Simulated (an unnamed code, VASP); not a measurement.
**MoP in two plane-wave programs**

One calculation is typed for both programs; each brings its own data sets. How far apart do they land? The structure shown comes from an earlier run, which isn't shown and may have moved the atoms alone.

Program: the unnamed code. Level of theory: plane waves, with VASP 6.6.1 beside it; PBEsol. Results are calculated unless marked as measured.

## (1) The starting structure

It takes space group P-6m2 (No. 187, hexagonal). Conventional cell: a = 3.210 Å, b = 3.210 Å, c = 3.172 Å, α = 90.00°, β = 90.00°, γ = 120.00°. Nearest to Mo lie 6 P at 2.44 Å. P has 6 Mo at 2.44 Å nearest. Farther neighbours are not listed.

## (2) the unnamed code: elastic constants, PBEsol

The unnamed code runs on its PAW soft_1 files.

Elastic constants are differences of stresses under small strains, so they test the stress and the mesh.

Contents of input.yaml:

```yaml
crystal:
  lattice:
    - [3.2095550857, 0.0, 0.0]
    - [-1.6047775429, 2.779556239, 0.0]
    - [0.0, 0.0, 3.171747325]
  atoms:
    - { symbol: Mo, position: [0.0, 0.0, 0.0] }
    - { symbol: P, position: [0.3333333333, 0.6666666667, 0.5] }
kpoints:
  mp_grid: { grid: [18, 18, 16] }
hamiltonian:
  xc: pbesol
  pseudopotentials: { kind: paw, paw: { folder: soft_1 }, xc_functional: pbe }
scf:
  occupations: { method: fermi_dirac, width: 0.15 }
output:
  forces: true
  stress: true
  eigenvalues: true
elastic:
  mode: relaxed_ion
  amplitude: 0.01
basis:
  ecutwfc: 320
```

Started as:

```sh
dft run input.yaml --threads 4 --pin off --max-ram 8192MiB --backend cpu --events-out ev --progress --plain --runs-dir out
```

Numbers of over 12 decimals in the logs are rounded to 6 here.

The log of the run:

```text
Warning: basis.ecutwfc = 320 eV is below the records' recommended 420 eV, and the density's cutoff is lower with it unless basis.ecutrho_ratio is high enough to keep the records' density cutoff: compare with a run at a higher cutoff
band count auto-derived: 15 (N_el = 19.0; filled up to band 10; 14 by the electrons, moments and atoms)
Engine: dft, x86_64-unknown-linux-gnu
Pseudopotentials: kind: paw
Pseudopotential: Mo, paw, valence charge 14, recommended cutoff 420 eV (normal), soft_1/Mo.paw
Pseudopotential: P, paw, valence charge 5, recommended cutoff 420 eV (normal), soft_1/P.paw
Functional definition: PBEsol
  exchange = pbesol_x
  correlation = pbesol_c
Crystal: 2 atoms, lattice volume = 28.296 Å³
Basis set: ecut = 320 eV, 393 PW (Γ), exchange–correlation on 40×40×40 points (8 copies of the dense FFT grid, shifted against one another)
Bands: 15, of which v1, the nominal top of the filled ones, is band 10 counted from 1 (9 counted from 0)
Symmetry: 12 space group operations
Space group: P-6m2 (ITA 187), of the structure as read, at distance tolerance 3.0e-5 Å
k-points: 333 of 5184 (time reversal used)
Non-local potential: Mo, projectors of the file, l = 0: 3, l = 1: 2, l = 2: 2, l = 3: 1
Non-local potential: P, projectors of the file, l = 0: 2, l = 1: 2, l = 2: 1
PAW form: soft (Blöchl's): semilocal exchange-correlation on the pseudo side does not see the compensation charge
PAW frozen core: Mo, regenerated for the run's functional, and the local potential with it (the file was generated under x = pbe(κ = 0.804, μ = 0.219515), c = pbe(β = 0.066725))
PAW frozen core: P, regenerated for the run's functional, and the local potential with it (the file was generated under x = pbe(κ = 0.804, μ = 0.219515), c = pbe(β = 0.066725))
PAW one-centre angular grid: Mo, 590 points (default); XC on 64 Gauss nodes
PAW one-centre angular grid: P, 110 points (default); XC on 64 Gauss nodes
Initial density: superposition of atomic densities (chi_scale 0.1, normalization cell, long waves kept (reshape's long-wave potential 0.00 eV rms))
Initial wavefunctions: pseudopotential atomic-orbital guess
Functional: x = pbesol(κ = 0.804, μ = 0.123457), c = pbesol(β = 0.046)
SCF iter   1: F=—  HF=-5640.077753 eV  |F-HF|=—  |Δ(HF+E_count)|=         —  Δρ=9.62e-2  dr2=3.71e0  ethr=3.10e-3  ⟨swp⟩=5.2  Hψ=27740  notcnv=0
preconditioner: auto → none  [metal: Δε(μ)=0.020 eV  Ē_g=10.239 eV  σ=0.150 eV  W_gap=0.03  n_scr=8 (ndim 8)  ℏωp=23.2 eV  f_vac=0.000  D(μ)=0.83/eV (n_scr^D=8)  sad-step TF]
SCF iter   2: F=—  HF=-5639.533484 eV  |F-HF|=—  |Δ(HF+E_count)|=   5.44e-1  Δρ=6.58e-2  dr2=1.79e0  ethr=3.10e-3  ⟨swp⟩=2.0  Hψ=9232  notcnv=0
SCF iter   3: F=—  HF=-5639.076183 eV  |F-HF|=—  |Δ(HF+E_count)|=   4.57e-1  Δρ=3.78e-3  dr2=1.86e-3  ethr=3.10e-3  ⟨swp⟩=3.0  Hψ=9954  notcnv=0
SCF iter   4: F=—  HF=-5639.076676 eV  |F-HF|=—  |Δ(HF+E_count)|=   4.93e-4  Δρ=8.46e-4  dr2=1.59e-4  ethr=9.79e-6  ⟨swp⟩=2.6  Hψ=10495  notcnv=0
SCF iter   5: F=—  HF=-5639.076668 eV  |F-HF|=—  |Δ(HF+E_count)|=   7.45e-6  Δρ=1.81e-4  dr2=7.53e-6  ethr=8.36e-7  ⟨swp⟩=2.8  Hψ=8242  notcnv=0
SCF iter   6: F=—  HF=-5639.076663 eV  |F-HF|=—  |Δ(HF+E_count)|=   5.81e-6  Δρ=2.66e-5  dr2=8.36e-8  ethr=3.96e-8  ⟨swp⟩=2.4  Hψ=7662  notcnv=0
SCF iter   7: F=—  HF=-5639.076662 eV  |F-HF|=—  |Δ(HF+E_count)|=   3.29e-7  Δρ=4.45e-6  dr2=2.59e-9  ethr=4.40e-10  ⟨swp⟩=2.2  Hψ=7184  notcnv=0
SCF iter   8: F=—  HF=-5639.076662 eV  |F-HF|=—  |Δ(HF+E_count)|=  3.64e-12  Δρ=4.48e-7  dr2=5.80e-11  ethr=1.36e-11  ⟨swp⟩=2.6  Hψ=7338  notcnv=0
SCF iter   9: F=-5639.076662 eV  HF=-5639.076662 eV  |F-HF|=0.00e0  |Δ(HF+E_count)|=  1.27e-11  Δρ=2.59e-8  dr2=5.95e-14  ethr=1.00e-12  ⟨swp⟩=3.5  Hψ=21152  notcnv=0
SCF 1 converged in 9 iterations: F = -5639.076662 eV  dr2 = 5.95e-14
  greatest PAW one-centre occupation: 0.998 electrons in one spin orbital (limit 2), on the Mo atom at site 0 (counted from 0), in its partial waves of l = 0
Crystal: 2 atoms, lattice volume = 27.730 Å³
Basis set: ecut = 320 eV, 381 PW (Γ), exchange–correlation on 40×40×40 points (8 copies of the dense FFT grid, shifted against one another)
Symmetry: 4 space group operations
k-points: 819 of 5184 (time reversal used)
Initial density: handed on by an earlier stage of this run
Initial wavefunctions: pseudopotential atomic-orbital guess (no wavefunctions were taken with the density)
iter 1 solved again at ethr=1.85e-3 eV; its pass at ethr=3.10e-3 eV (dr2=3.52e-1 eV) is discarded
[...]
preconditioner: auto → none  [metal: Δε(μ)=0.001 eV  Ē_g=10.105 eV  σ=0.150 eV  W_gap=0.00  n_scr=8 (ndim 8)  ℏωp=23.4 eV  f_vac=0.000  D(μ)=0.76/eV (n_scr^D=2)]
[...]
SCF 39 converged in 10 iterations: F = -5639.070167 eV  dr2 = 2.80e-20
relax step   3: F+E_penalty+E_count = -5639.07016714 eV  Δ(F+E_penalty+E_count) = -1.052e-8 eV  max|allowed force component| = 1.647e-6 eV/Å  Δτ_max = 0.0000 Å  (10 SCF iters, accepted)
[...]
SCF iter   7: F=—  HF=-5639.070167 eV  |F-HF|=—  |Δ(HF+E_count)|=  1.82e-12  Δρ=5.86e-8  dr2=7.57e-13  ethr=3.08e-14 (applied; sched 1.00e-12)  ⟨swp⟩=1.0  Hψ=20686  notcnv=0
[...]
iter 11 did not close the SCF: its close was put off for the readings that it lacked (scf_convergence_deferred on its scf_iter line)
SCF iter  11: F=-5639.070167 eV  HF=-5639.070167 eV  |F-HF|=0.00e0  |Δ(HF+E_count)|=  1.82e-12  Δρ=1.62e-10  dr2=3.98e-18  ethr=5.26e-16 (applied; sched 1.00e-12)  ⟨swp⟩=1.0  Hψ=20685  notcnv=0
SCF iter  12: F=-5639.070167 eV  HF=-5639.070167 eV  |F-HF|=2.73e-12  |Δ(HF+E_count)|=  9.09e-13  Δρ=7.27e-11  dr2=8.48e-19  ethr=1.00e-12  ⟨swp⟩=1.0  Hψ=46888  notcnv=0
SCF 40 converged in 12 iterations: F = -5639.070167 eV  dr2 = 8.48e-19
SCF converged after 9 iterations
Free energy (F): -5639.076662 eV
Harris-Foulkes:  -5639.076662 eV  (|F-HF|=0.00e0)
Internal energy: -5639.018845 eV  (E = F + TS)
E sigma→0 (E₀):  -5639.047754 eV
Entropy (-TS):   -0.057817 eV (-28.909 meV/atom)
Fermi energy:    17.438503 eV
--- Per-component energies (eV) ---
  E_band       = -59.449861
  E_kinetic    = 497.083718
  E_local      = -999.426227  (includes V_loc(G=0)·N_el)
  E_nonlocal   = 182.823111
  E_hartree    = 356.370418
  E_xc         = -250.024197
  E_vxc        = -283.800409  (∫ρ·V_xc dr)
  E_paw        = -3697.888519  (= ΣΔE_a)
  E_vpaw       = -168.870966  (= ΣTr[D̂ρ^β])
  E_aug_tail   = 0.000077  (compensation charges beyond the density's cutoff)
  E_ewald      = -1728.212623
  E_core_change = 0.255396  (= ΣΔE_core)
  E_smearing   = -0.057817  (= −TS)
  E_closure    = 0.000000  (closes the sum)
  Σ components = -5639.076662   (vs F -5639.076662, Δ=0.00e0)
--- Forces (eV/Å), atoms counted from 1 ---
  atom   1  Mo     0.00000000     0.00000000     0.00000000
  atom   2  P      0.00000000     0.00000000     0.00000000
  max |Σ_I F_I| component: 7.40e-17 eV/Å
--- Stress (GPa, compression-positive) ---
        0.093334       0.000000       0.000000
       -0.000000       0.093334       0.000000
        0.000000       0.000000       0.112123
  P = ⅓ Tr σ = 0.0996 GPa (0.996 kbar)
--- Band table (eV; the first three rows and the last of 333) ---
  k-point 0: bands = [... 6 lower, 14.0598, 14.0598, 16.7696, 17.7112, 17.7112, 21.6387, 21.6387, 22.9573, ... 1 higher]
  k-point 1: bands = [... 6 lower, 14.0905, 14.0905, 16.7272, 17.5364, 17.5364, 21.7865, 21.7865, 23.0121, ... 1 higher]
  k-point 2: bands = [... 6 lower, 14.1800, 14.1800, 16.6847, 17.1171, 17.1171, 22.0472, 22.0472, 23.1654, ... 1 higher]
  k-point 332: bands = [... 6 lower, 11.6597, 14.1901, 16.0637, 18.9975, 20.8490, 21.7167, 21.7522, 22.4480, ... 1 higher]
--- Elastic constants: 3 strain directions × 4 members + reference (group order 12) ---
  dense FFT box of the reference and of every strained cell: 20×20×20
  strains applied: 11, 33, 23; error gains: componentwise 1.00 (the most a stress slope's error grows in a printed constant), spectral 1.41 (1 for all six strains in a standard setting)
  C = ∂σ_k/∂η_j (tension-positive GPa; Voigt order 11 22 33 23 13 12):
       360.511    132.407    168.865      0.000      0.000     -0.000
       132.407    360.511    168.865      0.000      0.000      0.000
       168.785    168.785    511.356      0.000      0.000      0.000
         0.000      0.000      0.000    184.202      0.000      0.000
         0.000      0.000      0.000     -0.000    184.202      0.000
         0.000     -0.000      0.000      0.000      0.000    114.052
  reference stress σ⁰ (GPa):     -0.093     -0.093     -0.112     -0.000     -0.000      0.000
  C* (energy form; C + prestress term) asymmetry max|C*_kj − C*_jk| = 9.947e-2 GPa — a small one proves nothing (zero by symmetry where the batch's group is 432, −43m or m−3m); a large one is finite-difference/SCF noise where every solve meets its electron count
  moduli (Voigt/Reuss/Hill, GPa): K = 241.39/232.11/236.75   G = 147.31/139.59/143.45   E = 358.04   ν = 0.248
  mechanically stable: yes (min eigenvalue of sym C = 114.05 GPa)
  strain η (Voigt 11):  stress-route row diagonal C_11 = 360.51 GPa, energy-path curvature d²(F+E_count+ΔE)/dδ²/Ω₀ = 360.47 GPa
    cells at ±δ against ±2δ: C11 360.67 and 361.15 GPa, apart by 0.13 % of the column's largest entry
         δ    σ_11 (GPa)             F (eV)   n_scf  n_hpsi   n_pw
    -2.000e-2      -7.7910       -5639.0630443      12  238215    381   relax 5 steps, max|allowed force component| 4.61e-9 eV/Å
    -1.000e-2      -3.8187       -5639.0732374      13  249946    393   relax 3 steps, max|allowed force component| 7.43e-6 eV/Å
     1.000e-2       3.3947       -5639.0737639      12  237576    395   relax 3 steps, max|allowed force component| 1.02e-5 eV/Å
     2.000e-2       6.6548       -5639.0648656      12  237808    401   relax 3 steps, max|allowed force component| 1.43e-5 eV/Å
  strain η (Voigt 33):  stress-route row diagonal C_33 = 511.36 GPa, energy-path curvature d²(F+E_count+ΔE)/dδ²/Ω₀ = 511.30 GPa
    cells at ±δ against ±2δ: C13 169.06 and 169.63 GPa, apart by 0.11 % of the column's largest entry
         δ    σ_33 (GPa)             F (eV)   n_scf  n_hpsi   n_pw
    -2.000e-2     -10.9526       -5639.0574922       8   90420    381   relax 0 steps, max|allowed force component| 1.85e-17 eV/Å
    -1.000e-2      -5.3776       -5639.0718880       4   80968    387   relax 0 steps, max|allowed force component| 3.70e-17 eV/Å
     1.000e-2       4.8505       -5639.0724845       5   86154    394   relax 0 steps, max|allowed force component| 3.70e-17 eV/Å
     2.000e-2       9.5096       -5639.0597762       7   82505    394   relax 0 steps, max|allowed force component| 3.70e-17 eV/Å
  strain η (Voigt 23):  stress-route row diagonal C_44 = 184.20 GPa, energy-path curvature d²(F+E_count+ΔE)/dδ²/Ω₀ = 184.21 GPa
    cells at ±δ against ±2δ: C44 184.14 and 183.97 GPa, apart by 0.10 % of the column's largest entry
         δ    σ_23 (GPa)             F (eV)   n_scf  n_hpsi   n_pw
    -2.000e-2      -3.6793       -5639.0701671      12  399765    391   relax 4 steps, max|allowed force component| 2.90e-5 eV/Å
    -1.000e-2      -1.8414       -5639.0750794      12  399565    393   relax 3 steps, max|allowed force component| 3.13e-7 eV/Å
     1.000e-2       1.8414       -5639.0750794      12  399576    393   relax 3 steps, max|allowed force component| 2.74e-6 eV/Å
     2.000e-2       3.6793       -5639.0701671      12  399662    391   relax 3 steps, max|allowed force component| 1.65e-6 eV/Å
```

Wall time 10 min (4 threads of Intel Xeon at 2.50GHz (Skylake/Cascade Lake), shared host); peak memory 0.84 GiB.

Reading the cycles: dr2 is the Hartree energy of the density residual (eV), the measure of convergence; HF is the Harris–Foulkes estimate of the energy, which meets the free energy F at convergence.

(Continued in part 2 of 2.)

[Lines on the potential files, build, host, timing and source positions are cut from VASP's logs without a mark.]

[Logs are printed without paths, hosts, clocks, repeated set-up lines and the standing remarks that a program may print on its own settings, such as how far it seeks lower states.]

[Hosts, paths, dates, database ids (printed as entryN), source tags and the programs' standing remarks are cut or masked in the printed files.]

[VASP runs that did not converge can be left out without a line of their own.]
